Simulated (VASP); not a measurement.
# Mo2C (P-3m1) in VASP: single point with PBEsol

Aim: the single point of Mo2C with PBEsol.

Everything below comes from runs of VASP 6.6.1. Logs are shortened: lines on timing, memory, paths and dates and some standing lists are left out, and cuts for length are marked.

## 1. The crystal as given

Symmetry: P-3m1, No. 164, trigonal system. Conventional cell: a = 3.031 Å, b = 3.031 Å, c = 4.622 Å, α = 90.00°, β = 90.00°, γ = 120.00°. Around Mo (site symmetry 3m) lie 3 C at 2.10 Å. Around C (site symmetry -3m) lie 6 Mo at 2.10 Å.

The cell comes from a database or a generator and needn't be the stable form of this composition.

## 2. Single point, PBEsol

The input, INCAR:

```
SYSTEM = Mo2C
  PREC = Accurate
  ENCUT = 520
  EDIFF = 1E-7
  ISMEAR = 0
  SIGMA = 0.1
  LREAL = .False.
  LASPH = .True.
  NELM = 100
  ALGO = Normal
  ISIF = 2
  LWAVE = .False.
  LCHARG = .False.
  GGA = PS
  NBANDS = 23
```

The input, KPOINTS:

```
Automatic mesh
0
Gamma
  15 15 10
  0 0 0
```

The input, POSCAR:

```
Mo2C
1.0
    3.0313229965      0.0000000000      0.0000000000
   -1.5156614982      2.6252027220      0.0000000000
    0.0000000000      0.0000000000      4.6219005019
Mo C
2 1
Direct
    0.3333333333      0.6666666667      0.2492002407
    0.6666666667      0.3333333333      0.7507997593
    0.0000000000      0.0000000000      0.5000000000
```

Potentials or basis: VASP PAW PBE potentials, release 64 (Mo_sv, C).

On the command line:

```bash
cat potpaw_PBE.64/Mo_sv/POTCAR potpaw_PBE.64/C/POTCAR > POTCAR
mpirun -np 1 vasp_std > vasp.out
```

OUTCAR:

```text
SYSTEM = Mo2C
   PREC = Accurate
   ENCUT = 520
   EDIFF = 1E-7
   ISMEAR = 0
   LREAL = .False.
   LASPH = .True.
   NELM = 100
   ISIF = 2
   GGA = PS

 ion  position               nearest neighbor table
   1  0.333  0.667  0.249-   3 2.10   3 2.10   3 2.10   2 2.89   2 2.89   2 2.89   2 2.90   2 2.90
                             2 2.90
   2  0.667  0.333  0.751-   3 2.10   3 2.10   3 2.10   1 2.89   1 2.89   1 2.89   1 2.90   1 2.90
                             1 2.90
   3  0.000  0.000  0.500-   1 2.10   2 2.10   1 2.10   2 2.10   2 2.10   1 2.10

  LATTYP: Found a hexagonal cell.
 ALAT       =     3.0313229965
 C/A-ratio  =     1.5247139639

  Lattice vectors:

 A1 = (   3.0313229965,   0.0000000000,   0.0000000000)
 A2 = (  -1.5156614982,   2.6252027220,   0.0000000000)
 A3 = (   0.0000000000,   0.0000000000,   4.6219005019)

Analysis of symmetry for initial positions (statically):
=====================================================================
 Subroutine PRICEL returns:
 Original cell was already a primitive cell.

 Routine SETGRP: Setting up the symmetry group for a
 hexagonal supercell.

 Subroutine GETGRP returns: Found 12 space group operations
 (whereof 12 operations were pure point group operations)
 out of a pool of 24 trial point group operations.

The static configuration has the point symmetry D_3d.

Analysis of symmetry for dynamics (positions and initial velocities):
=====================================================================
 Subroutine PRICEL returns:
 Original cell was already a primitive cell.

 Routine SETGRP: Setting up the symmetry group for a
 hexagonal supercell.

 Subroutine GETGRP returns: Found 12 space group operations
 (whereof 12 operations were pure point group operations)
 out of a pool of 24 trial point group operations.

The dynamic configuration has the point symmetry D_3d.

 Subroutine INISYM returns: Found 12 space group operations
 (whereof 12 operations are pure point group operations),
 and found     1 'primitive' translations

----------------------------------------------------------------------------------------

                                     Primitive cell

  volume of cell :      36.7803

  direct lattice vectors                    reciprocal lattice vectors
     3.031322997  0.000000000  0.000000000     0.329888963  0.190461482  0.000000000
    -1.515661498  2.625202722  0.000000000     0.000000000  0.380922963  0.000000000
     0.000000000  0.000000000  4.621900502     0.000000000  0.000000000  0.216361213

  length of vectors
     3.031322997  3.031322996  4.621900502     0.380922963  0.380922963  0.216361213

  position of ions in fractional coordinates (direct lattice)
     0.333333333  0.666666667  0.249200241
     0.666666667  0.333333333  0.750799759
     0.000000000  0.000000000  0.500000000

  ion indices of the primitive-cell ions
   primitive index   ion index
                 1           1
                 2           2
                 3           3

----------------------------------------------------------------------------------------

 KPOINTS: Automatic mesh

Automatic generation of k-mesh.
 Grid dimensions read from file:
 generate k-points for:   15   15   10

 Generating k-lattice:

  Cartesian coordinates                     Fractional coordinates (reciprocal lattice)
     0.021992598  0.012697432  0.000000000     0.066666667  0.000000000  0.000000000
     0.000000000  0.025394864  0.000000000     0.000000000  0.066666667  0.000000000
     0.000000000  0.000000000  0.021636121     0.000000000  0.000000000  0.100000000

  Length of vectors
     0.025394864  0.025394864  0.021636121

  Shift w.r.t. Gamma in fractional coordinates (k-lattice)
     0.000000000  0.000000000  0.000000000

 Subroutine IBZKPT returns following result:
 ===========================================

 Found    238 irreducible k-points:

 Following reciprocal coordinates:
            Coordinates               Weight
  0.000000  0.000000  0.000000      1.000000
  0.066667  0.000000  0.000000      6.000000
  0.133333  0.000000  0.000000      6.000000
  0.200000  0.000000  0.000000      6.000000
  0.266667  0.000000  0.000000      6.000000
  0.333333  0.000000  0.000000      6.000000
[... 16 lines left out ...]
  0.333333  0.200000  0.000000     12.000000
  0.400000  0.200000  0.000000      6.000000
 [... further k-points ...]
   k-points           NKPTS =    238   k-points in BZ     NKDIM =    238   number of bands    NBANDS=     23
   number of dos      NEDOS =    301   number of ions     NIONS =      3
   total plane-waves  NPLWV =  20736
   dimension x,y,z NGX =    24 NGY =   24 NGZ =   36
   dimension x,y,z NGXF=    48 NGYF=   48 NGZF=   72
   ions per type =               2   1
   NGX,Y,Z   is equivalent  to a cutoff of  13.16, 13.16, 12.95 a.u.
   NGXF,Y,Z  is equivalent  to a cutoff of  26.32, 26.32, 25.90 a.u.
 SYSTEM =  Mo2C
   PREC   = accura    normal or accurate (medium, high low for compatibility)
   ISTART =      0    job   : 0-new  1-cont  2-samecut
   ICHARG =      2    charge: 1-file 2-atom 10-const
   ISPIN  =      1    spin polarized calculation?
   LNONCOLLINEAR =      F non collinear calculations
   LSORBIT =      F    spin-orbit coupling
   LASPH  =      T    aspherical Exc in radial PAW
   ENCUT  =  520.0 eV  38.22 Ry    6.18 a.u.   5.64  5.64  8.59*2*pi/ulx,y,z
   NELM   =    100;   NELMIN=  2; NELMDL= -5     # of ELM steps
   EDIFF  = 0.1E-06   stopping-criterion for ELM
   LREAL  =      F    real-space projection
   EDIFFG = 0.1E-05   stopping-criterion for IOM
   NSW    =      0    number of steps for IOM
   IBRION =     -1    ionic relax: 0-MD 1-quasi-New 2-CG
   NFREE  =      0    steps in history (QN), initial steepest desc. (CG)
   ISIF   =      2    stress and relaxation
   ISYM   =      2    0-nonsym 1-usesym 2-fastsym
   POTIM  = 0.5000    time-step for ionic-motion
   TEBEG  =    0.0;   TEEND  =   0.0 temperature during run
   PSTRESS=    0.0 pullay stress
   NELECT =      32.0000    total number of electrons
   NUPDOWN=      -1.0000    fix difference up-down
   EMIN   =  10.00;   EMAX   =-10.00  energy-range for DOS
   EFERMI =   0.00;   METHOD = LEGACY
   ISMEAR =     0;   SIGMA  =   0.10  broadening in eV -4-tet -1-fermi 0-gaus
   EFERMI_NEDOS =   21; number of points for ismear=-14 and -15
   IALGO  =     38    algorithm
   IMIX   =      4    mixing-type and parameters
     AMIX     =   0.40;   BMIX     =  1.00
     AMIX_MAG =   1.60;   BMIX_MAG =  1.00
  volume/ion in A,a.u.               =      12.26        82.74
  Fermi-wavevector in a.u.,A,eV,Ry     =   1.562858  2.953374 33.232585  2.442526
  Thomas-Fermi vector in A             =   2.665715
   LORBIT       =      0    0 simple, 1 ext, 2 COOP (PROOUT), +10 PAW based schemes
   GGA     = PS    functional components
   LHFCALC =     F    Hartree Fock is set to
   AEXX    =    0.0000 exact exchange contribution
   IVDW    =     0    specifies the selected vdW correction
   LEPSILON=     F    determine dielectric tensor
   LRPA    =     F    only Hartree local field effects (RPA)
 non-spin polarized calculation
 Gauss-broadening in eV      SIGMA  =   0.10
  energy-cutoff  :      520.00
  volume of cell :       36.78
 maximum number of plane-waves:      1007
 NGX is ok and might be reduce to    24
   NGX = 11   NGY = 11   NGZ = 17

 number of electron      31.9999994 magnetization

 Free energy of the ion-electron system (eV)
  ---------------------------------------------------
  ext. energy  EPLUGINS =         0.00000000
  ---------------------------------------------------
  free energy    TOTEN  =       -33.58120388 eV

  energy without entropy =      -33.57466380  energy(sigma->0) =      -33.57793384

 E-fermi :  12.4319     XC(G=0): -13.5220

 val. band max:       12.4161703440   @ k =   0.4000   0.0667   0.2000
 cond. band min:      12.4354245002   @ k =   0.2000   0.2000   0.0000
 fundamental gap:      0.0192541563
 Fermi energy:        12.4319385456

 k-point     1 :       0.0000    0.0000    0.0000
  band No.  band energies     occupation
      1     -49.0782      2.00000
      2     -48.8996      2.00000
      3     -23.7099      2.00000
      4     -22.9400      2.00000
      5     -22.9400      2.00000
      6     -22.7850      2.00000
[... 15 lines left out ...]
     22      19.4352      0.00000
     23      19.4353      0.00000

 k-point     2 :       0.0667    0.0000    0.0000
  band No.  band energies     occupation
      1     -49.0735      2.00000
      2     -48.8983      2.00000
      3     -23.6961      2.00000
      4     -22.9672      2.00000
      5     -22.9508      2.00000
      6     -22.8111      2.00000
[... 15 lines left out ...]
     22      19.2085      0.00000
     23      19.3843      0.00000

 k-point     3 :       0.1333    0.0000    0.0000
  band No.  band energies     occupation
      1     -49.0599      2.00000
      2     -48.8948      2.00000
      3     -23.6559      2.00000
      4     -23.0441      2.00000
      5     -22.9799      2.00000
      6     -22.8836      2.00000
[... 15 lines left out ...]
     22      18.8024      0.00000
     23      19.2190      0.00000

 k-point     4 :       0.2000    0.0000    0.0000
  band No.  band energies     occupation
      1     -49.0392      2.00000
      2     -48.8903      2.00000
      3     -23.5929      2.00000
      4     -23.1571      2.00000
      5     -23.0202      2.00000
      6     -22.9876      2.00000
[... 15 lines left out ...]
     22      18.3800      0.00000
     23      18.9053      0.00000

 k-point     5 :       0.2667    0.0000    0.0000
  band No.  band energies     occupation
      1     -49.0140      2.00000
      2     -48.8864      2.00000
      3     -23.5142      2.00000
      4     -23.2853      2.00000
      5     -23.1031      2.00000
      6     -23.0638      2.00000
[... 434 lines left out ...]
 k-point    22 :       0.2667    0.2000    0.0000
  band No.  band energies     occupation
      1     -48.9585      2.00000
      2     -48.8866      2.00000
      3     -23.4507      2.00000
      4     -23.3278      2.00000
      5     -23.2949      2.00000
      6     -23.1194      2.00000
[... 15 lines left out ...]
     22      17.5394      0.00000
     23      19.5253      0.00000

 k-point    23 :       0.3333    0.2000    0.0000
  band No.  band energies     occupation
      1     -48.9398      2.00000
      2     -48.8914      2.00000
      3     -23.5043      2.00000
      4     -23.3165      2.00000
      5     -23.2311      2.00000
      6     -23.1813      2.00000
[... 15 lines left out ...]
     22      17.6736      0.00000
     23      20.4764      0.00000

 k-point    24 :       0.4000    0.2000    0.0000
  band No.  band energies     occupation
      1     -48.9314      2.00000
      2     -48.8948      2.00000
      3     -23.5241      2.00000
      4     -23.2980      2.00000
      5     -23.2374      2.00000
      6     -23.1787      2.00000
[... 15 lines left out ...]
     22      17.7183      0.00000
     23      20.9007      0.00000

 [... further k-points ...]

------------------------ aborting loop because EDIFF is reached ----------------------------------------

  FORCE on cell =-STRESS in cart. coord.  units (eV):
  Direction    XX          YY          ZZ          XY          YZ          ZX
  --------------------------------------------------------------------------------------
  -------------------------------------------------------------------------------------
  Total        0.1174242      0.1174242      0.1213429      0.0000000      0.0000000     -0.0000000
  in kB        5.1150822      5.1150822      5.2857821      0.0000000      0.0000000     -0.0000000
  external PRESSURE =       5.1719822 kB  Pullay stress =       0.0000000 kB

 VOLUME and BASIS-vectors are now :
 -----------------------------------------------------------------------------
  energy-cutoff  :      520.00
  volume of cell :       36.78
      direct lattice vectors                 reciprocal lattice vectors
     3.031322997  0.000000000  0.000000000     0.329888963  0.190461482  0.000000000
    -1.515661498  2.625202722  0.000000000     0.000000000  0.380922963  0.000000000
     0.000000000  0.000000000  4.621900502     0.000000000  0.000000000  0.216361213

 POSITION                                       TOTAL-FORCE (eV/Angst)
 -----------------------------------------------------------------------------------
     -0.00000      1.75014      1.15178        -0.000000      0.000000     -0.023426
      1.51566      0.87507      3.47012        -0.000000     -0.000000      0.023426
      0.00000      0.00000      2.31095         0.000000      0.000000      0.000000
 -----------------------------------------------------------------------------------
    total drift:                                0.000000     -0.000000      0.000000

  FREE ENERGIE OF THE ION-ELECTRON SYSTEM (eV)
  ---------------------------------------------------
  free  energy   TOTEN  =       -33.5812038763 eV

  energy  without entropy=      -33.5746638006  energy(sigma->0) =      -33.57793384
```

Run time: 55 s. Hardware: 1 thread of Intel Xeon 6975P-C (Granite Rapids), shared host; peak memory 0.28 GiB.

Results:

```yaml
Free_energy: -33.5812 eV
Pressure: 0.5 GPa
Largest_force: 0.023 eV/Å
Band_gap_on_the_k_mesh: none (metal or under the smearing width)
```

Forces on the atoms (eV/Å):
```
Mo   0.000  0.000 -0.023
Mo   0.000  0.000  0.023
C    0.000  0.000  0.000
```

Levels at points of the mesh, in eV from the Fermi level:
| k point | band 13 | band 14 | band 15 | band 16 | band 17 | band 18 | band 19 | band 20 |
| --- | --- | --- | --- | --- | --- | --- | --- | --- |
| (0.00, 0.00, 0.00) | -2.51 | -1.40 | -1.32 | -1.32 | -1.09 | -1.09 | 0.52 | 0.52 |
| (0.00, 0.00, 0.50) | -2.80 | -2.17 | -2.17 | -2.08 | 0.73 | 0.73 | 1.32 | 1.32 |

Caveat: the PAW data sets were made with another functional, which shifts forces and pressure a little.
